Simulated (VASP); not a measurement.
**A VASP study of EuS (PBEsol + U): structure first, properties next**

Aim: relax EuS with PBEsol + U, compute its properties on that cell and hold them against experiment. The steps: magnetic order: ferromagnetic, magnetic order: antiferromagnetic, q = (0, 0, 1/2), magnetic order: antiferromagnetic, q = (1/2, 1/2, 0), the orders side by side, full relaxation (PBEsol + U), second relaxation, density, ELF and potential (PBEsol + U), band structure (PBEsol + U), total and projected DOS (PBEsol + U), volume scan with PBEsol + U, fit for PBEsol + U and independent-particle dielectric function (PBEsol + U). Left out of this account: 1 further run (relaxation: a spoilt try). The start is a cell from a database of measured crystal structures.

Main program and level: VASP 6.6.1; PBEsol, DFT+U (Eu f 7 eV), spin-polarised from a ferromagnetic start (one magnetic atom a cell); plane waves and PAW (Eu, S), in the first sound run; inputs show where later runs differ.

**Measured values to reproduce.**

“The Influence of Yb Doping and Sintering Conditions on the Magnetocaloric and Mechanical Properties of EuS” (2022, pmc:9457925) reports for EuS, rock salt (NaCl type), by powder X-ray diffraction (spark plasma sintered compact, 1200 C): lattice constant a (cubic lattice constant, sintered at 1200 C (unit not printed …) 5.9691 Å [Sintered polycrystal; unit not printed; table column headed sulfurization condition …].

For EuS, NaCl-type (B1) (quoted from earlier work), “Crystal-field mediated electronic transitions of EuS up to 35 GPa” (2022, pmc:8786971) quotes earlier work: bulk modulus (K0) 61.5 ± 0.5 GPa [Literature value from a cited diffraction study; equation-of-state fit, K' not given].

This is a report of a sequence of runs, with most program output left out.

The database entry behind the starting cell differs from later determinations by our own check (0.1 to 0.3 % short, probably kX units), so it need not match the best structure at ambient conditions.

## Step 1: The starting structure

The structure is cubic, space group Fm-3m (No. 225). Conventional cell: a = 5.957 Å, b = 5.957 Å, c = 5.957 Å, α = 90.00°, β = 90.00°, γ = 90.00°. Eu has 6 S at 2.98 Å nearest. Nearest to S lie 6 Eu at 2.98 Å. Farther neighbours and most contacts between anions are not listed.

Structure file:

```cif
data_structure
_symmetry_space_group_name_H-M 'P 1'
_symmetry_Int_Tables_number 1
_cell_length_a 4.2122
_cell_length_b 4.2122
_cell_length_c 4.2122
_cell_angle_alpha 60.000
_cell_angle_beta 60.000
_cell_angle_gamma 60.000
_cell_volume 52.85
loop_
_atom_site_label
_atom_site_type_symbol
_atom_site_fract_x
_atom_site_fract_y
_atom_site_fract_z
_atom_site_occupancy
Eu1 Eu 0.00000 0.00000 0.00000 1
S2 S 0.50000 0.50000 0.50000 1
```

## Step 2: Magnetic order: ferromagnetic

The properties of a magnet depend on its order, so a few collinear patterns are compared first on the cell as listed, beginning with all moments parallel. PBEsol restores the gradient expansion of exchange and is tuned for the cells of solids. A Hubbard U penalises fractional filling of the localised shell, which semilocal functionals favour.

The input, INCAR:

```
SYSTEM = EuS
PREC = Accurate
ENCUT = 450
EDIFF = 1E-06
NELM = 150
ISMEAR = 0
SIGMA = 0.05
LREAL = .FALSE.
ALGO = Normal
GGA = PS
NBANDS = 23
ISPIN = 2
MAGMOM = 7 0
LDAU = .TRUE.
LDAUTYPE = 2
LDAUL = 3 -1
LDAUU = 7 0
LDAUJ = 0 0
LDAUPRINT = 1
LASPH = .TRUE.
LMAXMIX = 6
AMIX = 0.2
BMIX = 1E-04
AMIX_MAG = 0.8
BMIX_MAG = 1E-04
LORBIT = 11
LWAVE = .FALSE.
LCHARG = .FALSE.
KPAR = 4
ISIF = 2
```

The input, POSCAR:

```
EuS
1.0
    0.0000000000      2.9785000000      2.9785000000
    2.9785000000      0.0000000000      2.9785000000
    2.9785000000      2.9785000000      0.0000000000
Eu S
1 1
Direct
    0.0000000000      0.0000000000      0.0000000000
    0.5000000000      0.5000000000      0.5000000000
```

The input, KPOINTS:

```
Automatic mesh
0
Gamma
7 7 7
0 0 0
```

PAW data sets: Eu and S (PBE family, release 64).

On the command line:

```console
$ mpirun -np 4 vasp_std
```

Run time: 17 s. Hardware: 4 MPI ranks of Intel Xeon 6975P-C (Granite Rapids), shared host; peak memory 0.81 GiB.

The gap is read on the k-mesh alone, so it is an upper bound where the band edges lie off the mesh. The PAW data sets were made with PBE, which is usual practice but a small mismatch for other functionals.

Numbers from this step:

| Quantity | Value |
| --- | --- |
| SCF cycles | 16 |
| electrons | 23 |
| bands | 23 |
| irreducible k-points | 20 |
| symmetry operations | 48 |
| free energy (TOTEN) | -19.58 eV |
| Fermi energy | 3.226 eV |
| pressure | -1.688 GPa |
| moment of the cell, from the last line of the log | 7 μB |
| metallic | no |
| valence top at k | 0, 0, 0 |
| conduction bottom at k | 0.4286, 0.4286, 0 |
| least direct gap at k | 0.4286, 0.4286, 0 |
| gap on the k-mesh | 0.6118 eV |
| least direct gap on the k-mesh | 0.9352 eV |

Spin moment in the PAW sphere by atom:

| atom | spin moment in the PAW sphere (μB) |
| --- | --- |
| Eu1 | 6.74 |
| S2 | -0.06 |

The run ends ferromagnetic with a largest moment of 6.74 μB, and the mesh shows a gap of 0.61 eV.

## Step 3: Magnetic order: antiferromagnetic, q = (0, 0, 1/2)

This step: PBEsol, DFT+U (Eu f 7 eV), spin-polarised from an antiferromagnetic start; plane waves and PAW (Eu, S) (VASP 6.6.1).

System of this step: EuS. It takes space group Fm-3m (No. 225, cubic). The conventional cell has a = 5.957 Å, b = 5.957 Å, c = 5.957 Å, α = 90.00°, β = 90.00°, γ = 90.00°. Nearest to Eu lie 6 S at 2.98 Å. Nearest to S lie 6 Eu at 2.98 Å. Farther neighbours and most contacts between anions are not listed.

Next, a pattern with opposite moments, which needs a doubled cell; q is given in the reciprocal vectors of the primitive cell.

Edit INCAR of step 2 so:

```diff
@@ -10,5 +10,5 @@
 GGA = PS
-NBANDS = 23
+NBANDS = 31
 ISPIN = 2
-MAGMOM = 7 0
+MAGMOM = 7 -7 0 0
 LDAU = .TRUE.
```

The input, POSCAR:

```
EuS
1.0
    0.0000000000      2.9785000000      2.9785000000
    2.9785000000      0.0000000000      2.9785000000
    5.9570000000      5.9570000000      0.0000000000
Eu S
2 2
Direct
    0.0000000000      0.0000000000      0.0000000000
    0.0000000000      0.0000000000      0.5000000000
    0.5000000000      0.5000000000      0.2500000000
    0.5000000000      0.5000000000      0.7500000000
```

KPOINTS is that of step 2.

On the command line:

```console
$ mpirun -np 4 vasp_std
```

Run time: 95 s. Hardware: 4 MPI ranks; peak memory 1.5 GiB.

Numbers from this step:

```yaml
scf_cycles: 21
electrons: 46
bands: 31
irreducible_k_points: 44
symmetry_operations: 12
free_energy_toten: -39.16 eV
fermi_energy: 2.855 eV
pressure: -1.691 GPa
gap_on_the_k_mesh: 1.104 eV
least_direct_gap_on_the_k_mesh: 1.308 eV
```

Spin moment in the PAW sphere by atom:

| atom | spin moment in the PAW sphere (μB) |
| --- | --- |
| Eu1 | 6.75 |
| Eu2 | -6.75 |
| S3 | 0.00 |
| S4 | 0.00 |

The energy lies +1.4 meV an atom from the first pattern. The run ends antiferromagnetic with a largest moment of 6.75 μB, and the mesh shows a gap of 1.10 eV.

## Step 4: Magnetic order: antiferromagnetic, q = (1/2, 1/2, 0)

INCAR is that of step 3.

The input, POSCAR:

```
EuS
1.0
    2.9785000000      2.9785000000      0.0000000000
   -2.9785000000      2.9785000000      0.0000000000
    0.0000000000      0.0000000000      5.9570000000
Eu S
2 2
Direct
    0.0000000000      0.0000000000      0.0000000000
    0.5000000000      0.5000000000      0.5000000000
    0.0000000000      0.0000000000      0.5000000000
    0.5000000000      0.5000000000      0.0000000000
```

The input, KPOINTS:

```
Automatic mesh
0
Gamma
5 5 4
0 0 0
```

On the command line:

```console
$ mpirun -np 4 vasp_std
```

Elapsed: 39 s, on 4 MPI ranks; peak memory 1.1 GiB; 1.8 min of CPU time.

A gap read on the k-mesh alone can miss the band edges.

This step gave:

```yaml
irreducible_k_points: 18
symmetry_operations: 16
free_energy_toten: -39.15 eV
fermi_energy: 2.994 eV
pressure: -1.547 GPa
conduction_bottom_at_k: 0, 0, 0
least_direct_gap_at_k: 0, 0, 0
gap_on_the_k_mesh: 0.9271 eV
least_direct_gap_on_the_k_mesh: 0.9271 eV
```

The energy lies +3.8 meV an atom from the first pattern. The run ends antiferromagnetic with a largest moment of 6.74 μB, and the mesh shows a gap of 0.93 eV.

## Step 5: The orders side by side

This step: collinear orders at PBEsol, DFT+U (Eu f 7 eV); plane waves and PAW (VASP 6.6.1).

No new run; the numbers come from the runs before.

Patterns, by row:

| start | atoms | energy less that of the first (meV/atom) | largest site moment (μB) | end state |
| --- | --- | --- | --- | --- |
| ferromagnetic | 2 | 0 | 6.74 | ferromagnetic |
| antiferromagnetic, q = (0, 0, 1/2) | 4 | 1.4 | 6.75 | antiferromagnetic |
| antiferromagnetic, q = (1/2, 1/2, 0) | 4 | 3.8 | 6.74 | antiferromagnetic |

The session goes on in the lowest magnetic state found: ferromagnetic. The next one lies 1.4 meV an atom higher. Differences this small don't decide the order on unrelaxed cells.

## Step 6: Full relaxation (PBEsol + U)

This step: PBEsol, DFT+U (Eu f 7 eV), spin-polarised from a ferromagnetic start; plane waves and PAW (Eu, S) (VASP 6.6.1).

System of this step: EuS. The structure is cubic, space group Fm-3m (No. 225). The conventional cell has a = 5.957 Å, b = 5.957 Å, c = 5.957 Å, α = 90.00°, β = 90.00°, γ = 90.00°. Nearest to Eu lie 6 S at 2.98 Å. Nearest to S lie 6 Eu at 2.98 Å. Farther neighbours and most contacts between anions are not listed.

Properties are meant for the cell that this level of theory prefers, so cell and atoms are relaxed first (ISIF = 3) until forces and stress are small; EDIFFG sets the threshold.

Edit INCAR of step 4 so:

```diff
@@ -10,5 +10,5 @@
 GGA = PS
-NBANDS = 31
+NBANDS = 22
 ISPIN = 2
-MAGMOM = 7 -7 0 0
+MAGMOM = 6.74 -0.06
 LDAU = .TRUE.
@@ -29,2 +29,5 @@
 KPAR = 4
-ISIF = 2
+IBRION = 2
+NSW = 60
+ISIF = 3
+EDIFFG = -0.01
```

The input, POSCAR:

```
EuS
1.0
    0.0000000000      2.9785000000      2.9785000000
    2.9785000000      0.0000000000      2.9785000000
    2.9785000000      2.9785000000      0.0000000000
Eu S
1 1
Direct
    0.0000000000      0.0000000000      0.0000000000
    0.5000000000      0.5000000000      0.5000000000
```

The input, KPOINTS:

```
Automatic mesh
0
Gamma
7 7 7
0 0 0
```

On the command line:

```console
$ mpirun -np 4 vasp_std
```

Run time: 43 s. Hardware: 4 MPI ranks; peak memory 0.84 GiB.

The magnetic order is the lowest of the few collinear ones that converged above; longer or canted patterns were not tried. The run keeps the 48 symmetry operations of its start, so it cannot find a distortion of lower symmetry.

The steps of the relaxation:

| step | energy less that of the first step (eV) | largest force (eV/Å) | pressure (GPa) | volume (Å³) |
| --- | --- | --- | --- | --- |
| 1 | 0.0000 | 0.0000 | -1.60 | 52.85 |
| 2 | -0.0090 | 0.0000 | 0.23 | 50.85 |
| 3 | -0.0093 | 0.0000 | -0.04 | 51.08 |

| conventional cell, symmetrised | before | after | change |
| --- | --- | --- | --- |
| a (Å) | 5.957 | 5.890 | -1.1 % |
| b (Å) | 5.957 | 5.890 | -1.1 % |
| c (Å) | 5.957 | 5.890 | -1.1 % |
| volume (Å³/atom) | 26.42 | 25.54 | -3.4 % |

The relaxed structure:

```xyz
2
Lattice="0.0000 2.9448 2.9448 2.9448 0.0000 2.9448 2.9448 2.9448 0.0000" Properties=species:S:1:pos:R:3 pbc="T T T"
Eu    0.0000    0.0000    0.0000
S     2.9448    2.9448    2.9448
```

This step gave:

```
electrons                       : 23
bands                           : 22
irreducible k-points            : 20
symmetry operations             : 48
free energy (TOTEN)             : -19.59 eV
Fermi energy                    : 3.402 eV
pressure                        : -0.04059 GPa
conduction bottom at k          : 0.4286, 0.4286, 0
least direct gap at k           : 0.4286, 0.4286, 0
SCF cycles over all ionic steps : 38
gap on the k-mesh               : 0.4291 eV
least direct gap on the k-mesh  : 0.7631 eV
```

Spin moment in the PAW sphere by atom:

| atom | spin moment in the PAW sphere (μB) |
| --- | --- |
| Eu1 | 6.74 |
| S2 | -0.07 |

It ends with forces that vanish by symmetry and a pressure of -0.04 GPa.

## Step 7: Second relaxation

The basis stayed that of the start cell while the cell moved. A rerun from the cell reached resets it; the error of the finite cutoff stays.

INCAR is that of step 6.

The input, POSCAR:

```
EuS
1.0
    0.0000000000      2.9448337100      2.9448337100
    2.9448337100      0.0000000000      2.9448337100
    2.9448337100      2.9448337100      0.0000000000
Eu S
1 1
Direct
    0.0000000000      0.0000000000      0.0000000000
    0.5000000000      0.5000000000      0.5000000000
```

KPOINTS is that of step 6.

On the command line:

```console
$ mpirun -np 4 vasp_std
```

Elapsed: 43 s, on 4 MPI ranks; peak memory 0.86 GiB; 2 min of CPU time.

Step by step:

| step | energy less that of the first step (eV) | largest force (eV/Å) | pressure (GPa) | volume (Å³) |
| --- | --- | --- | --- | --- |
| 1 | 0.0000 | 0.0000 | 0.07 | 51.08 |
| 2 | 0.0000 | 0.0000 | 0.59 | 51.16 |
| 3 | 0.0003 | 0.0000 | -0.47 | 51.40 |
| 4 | 0.0001 | 0.0000 | -0.03 | 51.29 |

| conventional cell, symmetrised | before | after | change |
| --- | --- | --- | --- |
| a (Å) | 5.890 | 5.898 | +0.1 % |
| b (Å) | 5.890 | 5.898 | +0.1 % |
| c (Å) | 5.890 | 5.898 | +0.1 % |
| volume (Å³/atom) | 25.54 | 25.65 | +0.4 % |

Final coordinates:

```xyz
2
Lattice="0.0000 2.9490 2.9490 2.9490 0.0000 2.9490 2.9490 2.9490 0.0000" Properties=species:S:1:pos:R:3 pbc="T T T"
Eu    0.0000    0.0000    0.0000
S     2.9490    2.9490    2.9490
```

This step gave:

| Quantity | Value |
| --- | --- |
| Fermi energy | 3.381 eV |
| pressure | -0.02886 GPa |
| SCF cycles over all ionic steps | 39 |
| gap on the k-mesh | 0.4516 eV |
| least direct gap on the k-mesh | 0.7845 eV |

It ends with forces that vanish by symmetry and a pressure of -0.03 GPa.

## Step 8: Density, ELF and potential (PBEsol + U)

The relaxed cell gets a fresh self-consistent run, on a basis set for its own volume, to fix the density and to check the remaining stress.

Edit INCAR of step 7 so:

```diff
@@ -27,7 +27,5 @@
 LWAVE = .FALSE.
-LCHARG = .FALSE.
-KPAR = 4
-IBRION = 2
-NSW = 60
-ISIF = 3
-EDIFFG = -0.01
+LCHARG = .TRUE.
+ISIF = 2
+LELF = .TRUE.
+LVHAR = .TRUE.
```

The input, POSCAR:

```
EuS
1.0
    0.0000000000      2.9490004478      2.9490004478
    2.9490004478      0.0000000000      2.9490004478
    2.9490004478      2.9490004478      0.0000000000
Eu S
1 1
Direct
    0.0000000000      0.0000000000      0.0000000000
    0.5000000000      0.5000000000      0.5000000000
```

KPOINTS is that of step 7.

On the command line:

```console
$ mpirun -np 4 vasp_std
```

It took 20 s on 4 MPI ranks; peak memory 0.53 GiB; 54 s of CPU time.

With spin, VASP writes an ELF for each channel.

Numbers from this step:

```
SCF cycles                     : 17
bands                          : 24
Fermi energy                   : 3.390 eV
pressure                       : -0.1836 GPa
gap on the k-mesh              : 0.4523 eV
least direct gap on the k-mesh : 0.7848 eV
```

Valence electrons inside each PAW sphere by angular momentum. Sphere charges, by row:

| atom | s (e) | p (e) | d (e) | f (e) | tot (e) |
| --- | --- | --- | --- | --- | --- |
| Eu1 | 2.027 | 5.76 | 0.261 | 6.83 | 14.88 |
| S2 | 1.313 | 2.433 | 0 | 0 | 3.745 |

Spin density in the ac plane of the conventional cell at fractional y = 0.000, with atoms of Eu and S within 0.2 Å of it.

Ten even steps from '_' (-0.02 × 1e0 e/Å³) to '@' (9.42 × 1e0 e/Å³), each cell a mean:
```
##--________________________..**
::____________________________..
________________________________
________________________________
________________________________
________________________________
______________--==..____________
____________::##@@==____________
____________..**##--____________
______________..::______________
________________________________
________________________________
________________________________
________________________________
==..__________________________--
@@==________________________::##
```
Columns run along a (5.9 Å), rows up along c (5.9 Å), edges of the conventional cell, whose origin can differ from the input's. Atoms in or near the plane, at fractional coordinates: Eu at (0.00, 0.00), Eu at (0.50, 0.50), S at (0.50, 0.00), S at (0.00, 0.50).

Valence density in the ac plane of the conventional cell at fractional y = 0.000, with atoms of Eu and S within 0.2 Å of it. It is the smooth field of the valence electrons, not physical close to the nuclei.

Ten even steps from '0' (0.06 × 1e0 e/Å³) to '9' (9.68 × 1e0 e/Å³), each cell a mean:
```
8510000001000037
4200000010000013
0000000000000000
0000000000000000
0000000000000000
0000000111000000
0000002563100001
0000004896100010
0100003785100000
1000001342000000
0000000000000000
0000000000000000
0000000000000000
1100000000000001
6310000100000025
9610001000000048
```
Columns run along a (5.9 Å), rows up along c (5.9 Å), edges of the conventional cell, whose origin can differ from the input's. Atoms in or near the plane, at fractional coordinates: Eu at (0.00, 0.00), Eu at (0.50, 0.50), S at (0.50, 0.00), S at (0.00, 0.50).

Electrostatic potential energy in the ac plane of the conventional cell at fractional y = 0.000, with atoms of Eu and S within 0.2 Å of it. With pseudopotentials it is smooth inside the atoms' cores, unlike the true potential.

Ten even steps from '_' (-87 eV) to '@' (2 eV), each cell a mean:
```
%%%%%%@@@@@@++____--%%@@@@%%%%%%
%%%%%%@@@@@@%%++==##@@@@@@@@%%%%
%%%%@@@@@@@@@@@@@@@@@@@@@@@@@@%%
@@@@@@@@@@@@@@@@@@@@@@@@@@@@@@@@
@@@@@@@@@@@@@@@@@@@@@@@@@@@@@@@@
##%%@@@@@@@@%%%%%%%%@@@@@@@@@@%%
::++%%@@@@%%%%%%%%%%%%@@@@@@##--
__::##@@@@%%%%%%%%%%%%@@@@@@==__
__--%%@@@@%%%%%%%%%%%%@@@@@@++__
==##@@@@@@@@%%%%%%%%%%@@@@@@%%++
@@@@@@@@@@@@@@%%%%%%@@@@@@@@@@@@
@@@@@@@@@@@@@@@@@@@@@@@@@@@@@@@@
@@@@@@@@@@@@@@@@@@@@@@@@@@@@@@@@
%%%%@@@@@@@@@@%%##%%@@@@@@@@%%%%
%%%%%%@@@@@@##--::++%%@@@@%%%%%%
%%%%%%@@@@@@==____::##@@@@%%%%%%
```
Columns run along a (5.9 Å; values clipped at the 3rd and 97th percentile), rows up along c (5.9 Å), edges of the conventional cell, whose origin can differ from the input's. Atoms in or near the plane, at fractional coordinates: Eu at (0.00, 0.00), Eu at (0.50, 0.50), S at (0.50, 0.00), S at (0.00, 0.50).

In this run the pressure is -0.18 GPa, small enough to go on.

(Part 1 of 3 ends here.)

[Lines on the potential files, build, host, timing and source positions are cut from VASP's logs without a mark.]

[Logs are printed without paths, hosts, clocks, repeated set-up lines and the standing remarks that a program may print on its own settings, such as how far it seeks lower states.]

[Hosts, paths, dates, database ids (printed as entryN), source tags and the programs' standing remarks are cut or masked in the printed files.]

[A measured line is paired with the nearest computed mode of its activity, which favours agreement.]

[In band tables of VASP the shares of atoms and orbitals are scaled to a sum of 1 inside the atoms' spheres.]
